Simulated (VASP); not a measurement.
# LiMg (P4/mmm) in VASP: notebook

Aim: see how the results for LiMg move with the level of theory and the settings. Levels: BLYP, PBEsol, LDA. Tasks: single point.

All numbers are computed with VASP 6.6.1; they aren't measurements. Logs are shortened: lines on timing, memory, paths and dates and some standing lists are left out, and cuts for length are marked.

## 1. The crystal as given

Symmetry: P4/mmm, No. 123, tetragonal system. The conventional cell has a = 3.378 Å, b = 3.378 Å, c = 3.553 Å, α = 90.00°, β = 90.00°, γ = 90.00°. Li (site symmetry 4/mmm) has 8 Mg at 2.98 Å and 4 Li at 3.38 Å as nearest neighbours. Mg (site symmetry 4/mmm) has 8 Li at 2.98 Å and 4 Mg at 3.38 Å as nearest neighbours.

The cell comes from a database or a generator and needn't be the stable form of this composition.

## 2. Single point, BLYP

Contents of INCAR:

```
PREC = Accurate
ENCUT = 520
EDIFF = 1E-7
ISMEAR = 1
SIGMA = 0.1
LREAL = False
LASPH = True
NELM = 100
ALGO = Normal
ISIF = 2
LWAVE = False
LCHARG = False
GGA = B5
ALDAX = 1.0
AGGAX = 1.0
AGGAC = 1.0
ALDAC = 0.0
NBANDS = 10
```

Contents of KPOINTS:

```
regular mesh
0
Gamma
  5 5 5
```

Contents of POSCAR:

```
LiMg
1.0
    3.3781850000      0.0000000000      0.0000000000
    0.0000000000      3.3781850000      0.0000000000
    0.0000000000      0.0000000000      3.5526100000
Li Mg
1 1
Direct
    0.0000000000      0.0000000000      0.0000000000
    0.5000000000      0.5000000000      0.5000000000
```

Potentials or basis: VASP PAW PBE potentials, release 64 (Li_sv, Mg).

Started as:

```
> cat potpaw_PBE.64/Li_sv/POTCAR potpaw_PBE.64/Mg/POTCAR > POTCAR
> mpirun -np 1 vasp_std > vasp.out
```

OUTCAR:

```text
PREC = Accurate
   ENCUT = 520
   EDIFF = 1E-7
   ISMEAR = 1
   LREAL = False
   LASPH = True
   NELM = 100
   ISIF = 2
   GGA = B5

 ion  position               nearest neighbor table
   1  0.000  0.000  0.000-   2 2.98   2 2.98   2 2.98   2 2.98   2 2.98   2 2.98   2 2.98   2 2.98

   2  0.500  0.500  0.500-   1 2.98   1 2.98   1 2.98   1 2.98   1 2.98   1 2.98   1 2.98   1 2.98

  LATTYP: Found a simple tetragonal cell.
 ALAT       =     3.3781850000
 C/A-ratio  =     1.0516327555

  Lattice vectors:

 A1 = (   3.3781850000,   0.0000000000,   0.0000000000)
 A2 = (   0.0000000000,   3.3781850000,   0.0000000000)
 A3 = (   0.0000000000,   0.0000000000,   3.5526100000)

Analysis of symmetry for initial positions (statically):
=====================================================================
 Subroutine PRICEL returns:
 Original cell was already a primitive cell.

 Routine SETGRP: Setting up the symmetry group for a
 simple tetragonal supercell.

 Subroutine GETGRP returns: Found 16 space group operations
 (whereof 16 operations were pure point group operations)
 out of a pool of 16 trial point group operations.

The static configuration has the point symmetry D_4h.

Analysis of symmetry for dynamics (positions and initial velocities):
=====================================================================
 Subroutine PRICEL returns:
 Original cell was already a primitive cell.

 Routine SETGRP: Setting up the symmetry group for a
 simple tetragonal supercell.

 Subroutine GETGRP returns: Found 16 space group operations
 (whereof 16 operations were pure point group operations)
 out of a pool of 16 trial point group operations.

The dynamic configuration has the point symmetry D_4h.

 Subroutine INISYM returns: Found 16 space group operations
 (whereof 16 operations are pure point group operations),
 and found     1 'primitive' translations

----------------------------------------------------------------------------------------

                                     Primitive cell

  volume of cell :      40.5429

  direct lattice vectors                    reciprocal lattice vectors
     3.378185000  0.000000000  0.000000000     0.296016944  0.000000000  0.000000000
     0.000000000  3.378185000  0.000000000     0.000000000  0.296016944  0.000000000
     0.000000000  0.000000000  3.552610000     0.000000000  0.000000000  0.281483191

  length of vectors
     3.378185000  3.378185000  3.552610000     0.296016944  0.296016944  0.281483191

  position of ions in fractional coordinates (direct lattice)
     0.000000000  0.000000000  0.000000000
     0.500000000  0.500000000  0.500000000

  ion indices of the primitive-cell ions
   primitive index   ion index
                 1           1
                 2           2

----------------------------------------------------------------------------------------

 KPOINTS: regular mesh

Automatic generation of k-mesh.
 Grid dimensions read from file:
 generate k-points for:    5    5    5

 Generating k-lattice:

  Cartesian coordinates                     Fractional coordinates (reciprocal lattice)
     0.059203389  0.000000000  0.000000000     0.200000000  0.000000000  0.000000000
     0.000000000  0.059203389  0.000000000     0.000000000  0.200000000  0.000000000
     0.000000000  0.000000000  0.056296638     0.000000000  0.000000000  0.200000000

  Length of vectors
     0.059203389  0.059203389  0.056296638

  Shift w.r.t. Gamma in fractional coordinates (k-lattice)
     0.000000000  0.000000000  0.000000000

 Subroutine IBZKPT returns following result:
 ===========================================

 Found     18 irreducible k-points:

 Following reciprocal coordinates:
            Coordinates               Weight
  0.000000  0.000000  0.000000      1.000000
  0.200000  0.000000  0.000000      4.000000
  0.400000  0.000000  0.000000      4.000000
  0.200000  0.200000  0.000000      4.000000
  0.400000  0.200000  0.000000      8.000000
  0.400000  0.400000  0.000000      4.000000
[... 10 lines left out ...]
  0.400000  0.200000  0.400000     16.000000
  0.400000  0.400000  0.400000      8.000000
   k-points           NKPTS =     18   k-points in BZ     NKDIM =     18   number of bands    NBANDS=     10
   number of dos      NEDOS =    301   number of ions     NIONS =      2
   total plane-waves  NPLWV =  21952
   dimension x,y,z NGX =    28 NGY =   28 NGZ =   28
   dimension x,y,z NGXF=    56 NGYF=   56 NGZF=   56
   ions per type =               1   1
   NGX,Y,Z   is equivalent  to a cutoff of  13.78, 13.78, 13.10 a.u.
   NGXF,Y,Z  is equivalent  to a cutoff of  27.56, 27.56, 26.21 a.u.
 SYSTEM =  unknown system
   PREC   = accura    normal or accurate (medium, high low for compatibility)
   ISTART =      0    job   : 0-new  1-cont  2-samecut
   ICHARG =      2    charge: 1-file 2-atom 10-const
   ISPIN  =      1    spin polarized calculation?
   LNONCOLLINEAR =      F non collinear calculations
   LSORBIT =      F    spin-orbit coupling
   LASPH  =      T    aspherical Exc in radial PAW
   ENCUT  =  520.0 eV  38.22 Ry    6.18 a.u.   6.28  6.28  6.61*2*pi/ulx,y,z
   NELM   =    100;   NELMIN=  2; NELMDL= -5     # of ELM steps
   EDIFF  = 0.1E-06   stopping-criterion for ELM
   LREAL  =      F    real-space projection
   EDIFFG = 0.1E-05   stopping-criterion for IOM
   NSW    =      0    number of steps for IOM
   IBRION =     -1    ionic relax: 0-MD 1-quasi-New 2-CG
   NFREE  =      0    steps in history (QN), initial steepest desc. (CG)
   ISIF   =      2    stress and relaxation
   ISYM   =      2    0-nonsym 1-usesym 2-fastsym
   POTIM  = 0.5000    time-step for ionic-motion
   TEBEG  =    0.0;   TEEND  =   0.0 temperature during run
   PSTRESS=    0.0 pullay stress
   NELECT =       5.0000    total number of electrons
   NUPDOWN=      -1.0000    fix difference up-down
   EMIN   =  10.00;   EMAX   =-10.00  energy-range for DOS
   EFERMI =   0.00;   METHOD = LEGACY
   ISMEAR =     1;   SIGMA  =   0.10  broadening in eV -4-tet -1-fermi 0-gaus
   EFERMI_NEDOS =   21; number of points for ismear=-14 and -15
   IALGO  =     38    algorithm
   IMIX   =      4    mixing-type and parameters
     AMIX     =   0.40;   BMIX     =  1.00
     AMIX_MAG =   1.60;   BMIX_MAG =  1.00
  volume/ion in A,a.u.               =      20.27       136.80
  Fermi-wavevector in a.u.,A,eV,Ry     =   0.814879  1.539899  9.034657  0.664029
  Thomas-Fermi vector in A             =   1.924866
   LORBIT       =      0    0 simple, 1 ext, 2 COOP (PROOUT), +10 PAW based schemes
   GGA     = B5    functional components
   LHFCALC =     F    Hartree Fock is set to
   AEXX    =    0.0000 exact exchange contribution
   IVDW    =     0    specifies the selected vdW correction
   LEPSILON=     F    determine dielectric tensor
   LRPA    =     F    only Hartree local field effects (RPA)
 non-spin polarized calculation
 Methfessel and Paxton  Order N= 1 SIGMA  =   0.10
  energy-cutoff  :      520.00
  volume of cell :       40.54
 maximum number of plane-waves:      1110
 NGX is ok and might be reduce to    28
   NGX = 13   NGY = 13   NGZ = 13

 number of electron       4.9999999 magnetization

 Free energy of the ion-electron system (eV)
  ---------------------------------------------------
  ext. energy  EPLUGINS =         0.00000000
  ---------------------------------------------------
  free energy    TOTEN  =        -2.48258611 eV

  energy without entropy =       -2.48199585  energy(sigma->0) =       -2.48238935

 E-fermi :   2.0705     XC(G=0):  -7.5973

 val. band max:        2.0119594409   @ k =   0.4000   0.4000   0.4000
 cond. band min:       2.0990988810   @ k =   0.4000   0.4000   0.0000
 fundamental gap:      0.0871394401
 Fermi energy:         2.0704592026

 k-point     1 :       0.0000    0.0000    0.0000
  band No.  band energies     occupation
      1     -44.7547      2.00000
      2      -3.3203      2.00000
      3       6.4779      0.00000
      4       7.6481      0.00000
      5       7.6481      0.00000
      6       7.8295      0.00000
      7       8.4444      0.00000
      8      13.5590      0.00000
      9      17.5074      0.00000
     10      17.7897      0.00000

 k-point     2 :       0.2000    0.0000    0.0000
  band No.  band energies     occupation
      1     -44.7541      2.00000
      2      -2.8595      2.00000
      3       4.1664      0.00000
      4       6.9515      0.00000
      5       8.1151      0.00000
      6       8.4447      0.00000
      7      11.4411      0.00000
      8      14.1642      0.00000
      9      14.4096      0.00000
     10      15.2312      0.00000

 k-point     3 :       0.4000    0.0000    0.0000
  band No.  band energies     occupation
      1     -44.7530      2.00000
      2      -1.5605      2.00000
      3       1.1387      2.00000
      4       8.3347      0.00000
      5       9.4643      0.00000
      6       9.7931      0.00000
      7      10.9268      0.00000
      8      12.1024      0.00000
      9      12.5964      0.00000
     10      13.0425      0.00000

 k-point     4 :       0.2000    0.2000    0.0000
  band No.  band energies     occupation
      1     -44.7534      2.00000
      2      -2.3945      2.00000
      3       4.0726      0.00000
      4       5.3542      0.00000
      5       7.4274      0.00000
      6      10.1024      0.00000
      7      11.7947      0.00000
      8      13.6577      0.00000
      9      14.2476      0.00000
     10      15.1982      0.00000

 k-point     5 :       0.4000    0.2000    0.0000
  band No.  band energies     occupation
      1     -44.7524      2.00000
      2      -1.0740      2.00000
      3       1.5142      2.00000
      4       6.2917      0.00000
      5       8.6392      0.00000
      6       8.8200      0.00000
      7      11.1750      0.00000
      8      11.3878      0.00000
      9      13.6855      0.00000
     10      15.9083      0.00000

 k-point     6 :       0.4000    0.4000    0.0000
  band No.  band energies     occupation
      1     -44.7513      2.00000
      2       0.3181      2.00000
      3       2.0991      0.53660
      4       3.7444     -0.00000
      5       5.7246      0.00000
      6      10.2388      0.00000
      7      12.3547      0.00000
      8      12.4844      0.00000
      9      13.1891      0.00000
     10      13.4121      0.00000
[... 105 lines left out ...]
 k-point    15 :       0.4000    0.0000    0.4000
  band No.  band energies     occupation
      1     -44.7521      2.00000
      2       0.1150      2.00000
      3       1.8482      2.00729
      4       3.3741     -0.00000
      5       5.3964      0.00000
      6      11.1540      0.00000
      7      13.2509      0.00000
      8      13.2699      0.00000
      9      14.1191      0.00000
     10      14.3708      0.00000

 k-point    16 :       0.2000    0.2000    0.4000
  band No.  band energies     occupation
      1     -44.7525      2.00000
      2      -0.8072      2.00000
      3       1.5870      2.00000
      4       5.8618      0.00000
      5       7.4623      0.00000
      6       8.0909      0.00000
      7       9.5590      0.00000
      8      13.4178      0.00000
      9      14.9772      0.00000
     10      15.8586      0.00000

 k-point    17 :       0.4000    0.2000    0.4000
  band No.  band energies     occupation
      1     -44.7515      2.00000
      2       0.6025      2.00000
      3       2.3440     -0.00076
      4       3.7336     -0.00000
      5       5.5454      0.00000
      6       8.2910      0.00000
      7       9.8078      0.00000
      8      11.0962      0.00000
      9      12.5456      0.00000
     10      17.8684      0.00000

 k-point    18 :       0.4000    0.4000    0.4000
  band No.  band energies     occupation
      1     -44.7505      2.00000
      2       2.0120      1.82634
      3       3.8126     -0.00000
      4       3.8936     -0.00000
      5       5.7359      0.00000
      6       6.1419      0.00000
      7       6.4045      0.00000
      8       8.6308      0.00000
      9      10.6956      0.00000
     10      21.3107      0.00000

------------------------ aborting loop because EDIFF is reached ----------------------------------------

  FORCE on cell =-STRESS in cart. coord.  units (eV):
  Direction    XX          YY          ZZ          XY          YZ          ZX
  --------------------------------------------------------------------------------------
  -------------------------------------------------------------------------------------
  Total        0.2397803      0.2397803     -0.0785520      0.0000000      0.0000000      0.0000000
  in kB        9.4756645      9.4756645     -3.1042286      0.0000000      0.0000000      0.0000000
  external PRESSURE =       5.2823668 kB  Pullay stress =       0.0000000 kB

 VOLUME and BASIS-vectors are now :
 -----------------------------------------------------------------------------
  energy-cutoff  :      520.00
  volume of cell :       40.54
      direct lattice vectors                 reciprocal lattice vectors
     3.378185000  0.000000000  0.000000000     0.296016944  0.000000000  0.000000000
     0.000000000  3.378185000  0.000000000     0.000000000  0.296016944  0.000000000
     0.000000000  0.000000000  3.552610000     0.000000000  0.000000000  0.281483191

 POSITION                                       TOTAL-FORCE (eV/Angst)
 -----------------------------------------------------------------------------------
      0.00000      0.00000      0.00000         0.000000      0.000000      0.000000
      1.68909      1.68909      1.77631         0.000000      0.000000      0.000000
 -----------------------------------------------------------------------------------
    total drift:                               -0.000000     -0.000000     -0.000000

  FREE ENERGIE OF THE ION-ELECTRON SYSTEM (eV)
  ---------------------------------------------------
  free  energy   TOTEN  =        -2.4825861062 eV

  energy  without entropy=       -2.4819958501  energy(sigma->0) =       -2.48238935
```

Wall time 9.5 s (1 thread of Intel Xeon Platinum 8488C (Sapphire Rapids), shared host); peak memory 0.15 GiB.

Results:

```
Free energy            : -2.4826 eV
Band gap on the k mesh : none (metal or under the smearing width)
```

Caveat: the k mesh is coarse (spacing up to 0.37 Å⁻¹), so the values aren't converged; the cutoff is under 1.25 times the usual one of these potentials, so pressure, stress and relaxed cells hold a basis-set (Pulay) error; the PAW data sets were made with another functional, which shifts forces and pressure a little.

## 3. Single point, PBEsol

Contents of INCAR:

```
SYSTEM = LiMg
  ALGO = Normal
  EDIFF = 1E-7
  ENCUT = 520
  GGA = PS
  ISIF = 2
  ISMEAR = 1
  LASPH = .TRUE.
  LCHARG = .FALSE.
  LREAL = .FALSE.
  LWAVE = .FALSE.
  NBANDS = 10
  NELM = 100
  PREC = Accurate
  SIGMA = 0.1
```

Contents of KPOINTS:

```
k-points
0
G
  5 5 5
  0 0 0
```

POSCAR is that of step 2.

Potentials or basis: VASP PAW PBE potentials, release 64 (Li_sv, Mg).

Started as:

```
> cat potpaw_PBE.64/Li_sv/POTCAR potpaw_PBE.64/Mg/POTCAR > POTCAR
> mpirun -np 1 vasp_std > vasp.out
```

Run time: 4.3 s. Hardware: 1 thread of Intel Xeon Platinum 8488C (Sapphire Rapids), shared host; peak memory 0.15 GiB.

Results (log left out):

```
Free energy            : -3.8108 eV
Band gap on the k mesh : none (metal or under the smearing width)
```

Levels at points of the mesh, in eV from the Fermi level:
```tsv
k point	band 1	band 2	band 3	band 4	band 5	band 6	band 7
(0.00, 0.00, 0.00)	-45.33	-5.38	4.44	5.62	5.62	5.70	6.33
```

Caveat: the k mesh is coarse (spacing up to 0.37 Å⁻¹), so the values aren't converged; the cutoff is under 1.25 times the usual one of these potentials, so pressure, stress and relaxed cells hold a basis-set (Pulay) error; the PAW data sets were made with another functional, which shifts forces and pressure a little.

## 4. Single point, LDA

Contents of INCAR:

```
SYSTEM = LiMg
  PREC = Accurate
  ENCUT = 520
  EDIFF = 1E-7
  ISMEAR = 1
  SIGMA = 0.1
  LREAL = .FALSE.
  LASPH = .TRUE.
  NELM = 100
  ALGO = Normal
  ISIF = 2
  LWAVE = .FALSE.
  LCHARG = .FALSE.
  NBANDS = 10
```

Contents of KPOINTS:

```
regular mesh
0
G
  5 5 5
  0 0 0
```

POSCAR is that of step 3.

Potentials or basis: VASP PAW LDA potentials, release 64 (Li_sv, Mg).

Started as:

```
> cat potpaw_LDA.64/Li_sv/POTCAR potpaw_LDA.64/Mg/POTCAR > POTCAR
> mpirun -np 1 vasp_std > vasp.out
```

Wall time 3.5 s (1 thread of Intel Xeon Platinum 8488C (Sapphire Rapids), shared host); peak memory 0.14 GiB.

It converged, with:

```yaml
Free_energy: -4.0033 eV
Band_gap_on_the_k_mesh: none (metal or under the smearing width)
```

Levels at points of the mesh, in eV from the Fermi level:
| k point | band 1 | band 2 | band 3 | band 4 | band 5 | band 6 |
| --- | --- | --- | --- | --- | --- | --- |
| (0.00, 0.00, 0.00) | -45.09 | -5.35 | 4.38 | 5.55 | 5.55 | 5.77 |

Caveat: the k mesh is coarse (spacing up to 0.37 Å⁻¹), so the values aren't converged; the cutoff is under 1.25 times the usual one of these potentials, so pressure, stress and relaxed cells hold a basis-set (Pulay) error.

## 5. Overview

| level | potentials or basis | gap on the mesh (eV) |
| --- | --- | --- |
| BLYP | VASP PAW PBE potentials, release 64 (Li_sv, Mg) | none |
| PBEsol | VASP PAW PBE potentials, release 64 (Li_sv, Mg) | none |
| LDA | VASP PAW LDA potentials, release 64 (Li_sv, Mg) | none |

Alike in all rows: task single point; no spin polarisation; cell as given; k mesh 5 × 5 × 5; cutoff (eV) 520; smearing methfessel-paxton 0.1 eV; the mesh is coarse, so values aren't converged.

Caveats: all runs use coarse meshes; the cutoff is under 1.25 times the usual one of these potentials, so pressure, stress and relaxed cells hold a basis-set (Pulay) error; the PAW data sets were made with another functional, which shifts forces and pressure a little (some runs).

Total energies depend on the potentials used, so only differences within one code and one set of settings carry meaning.
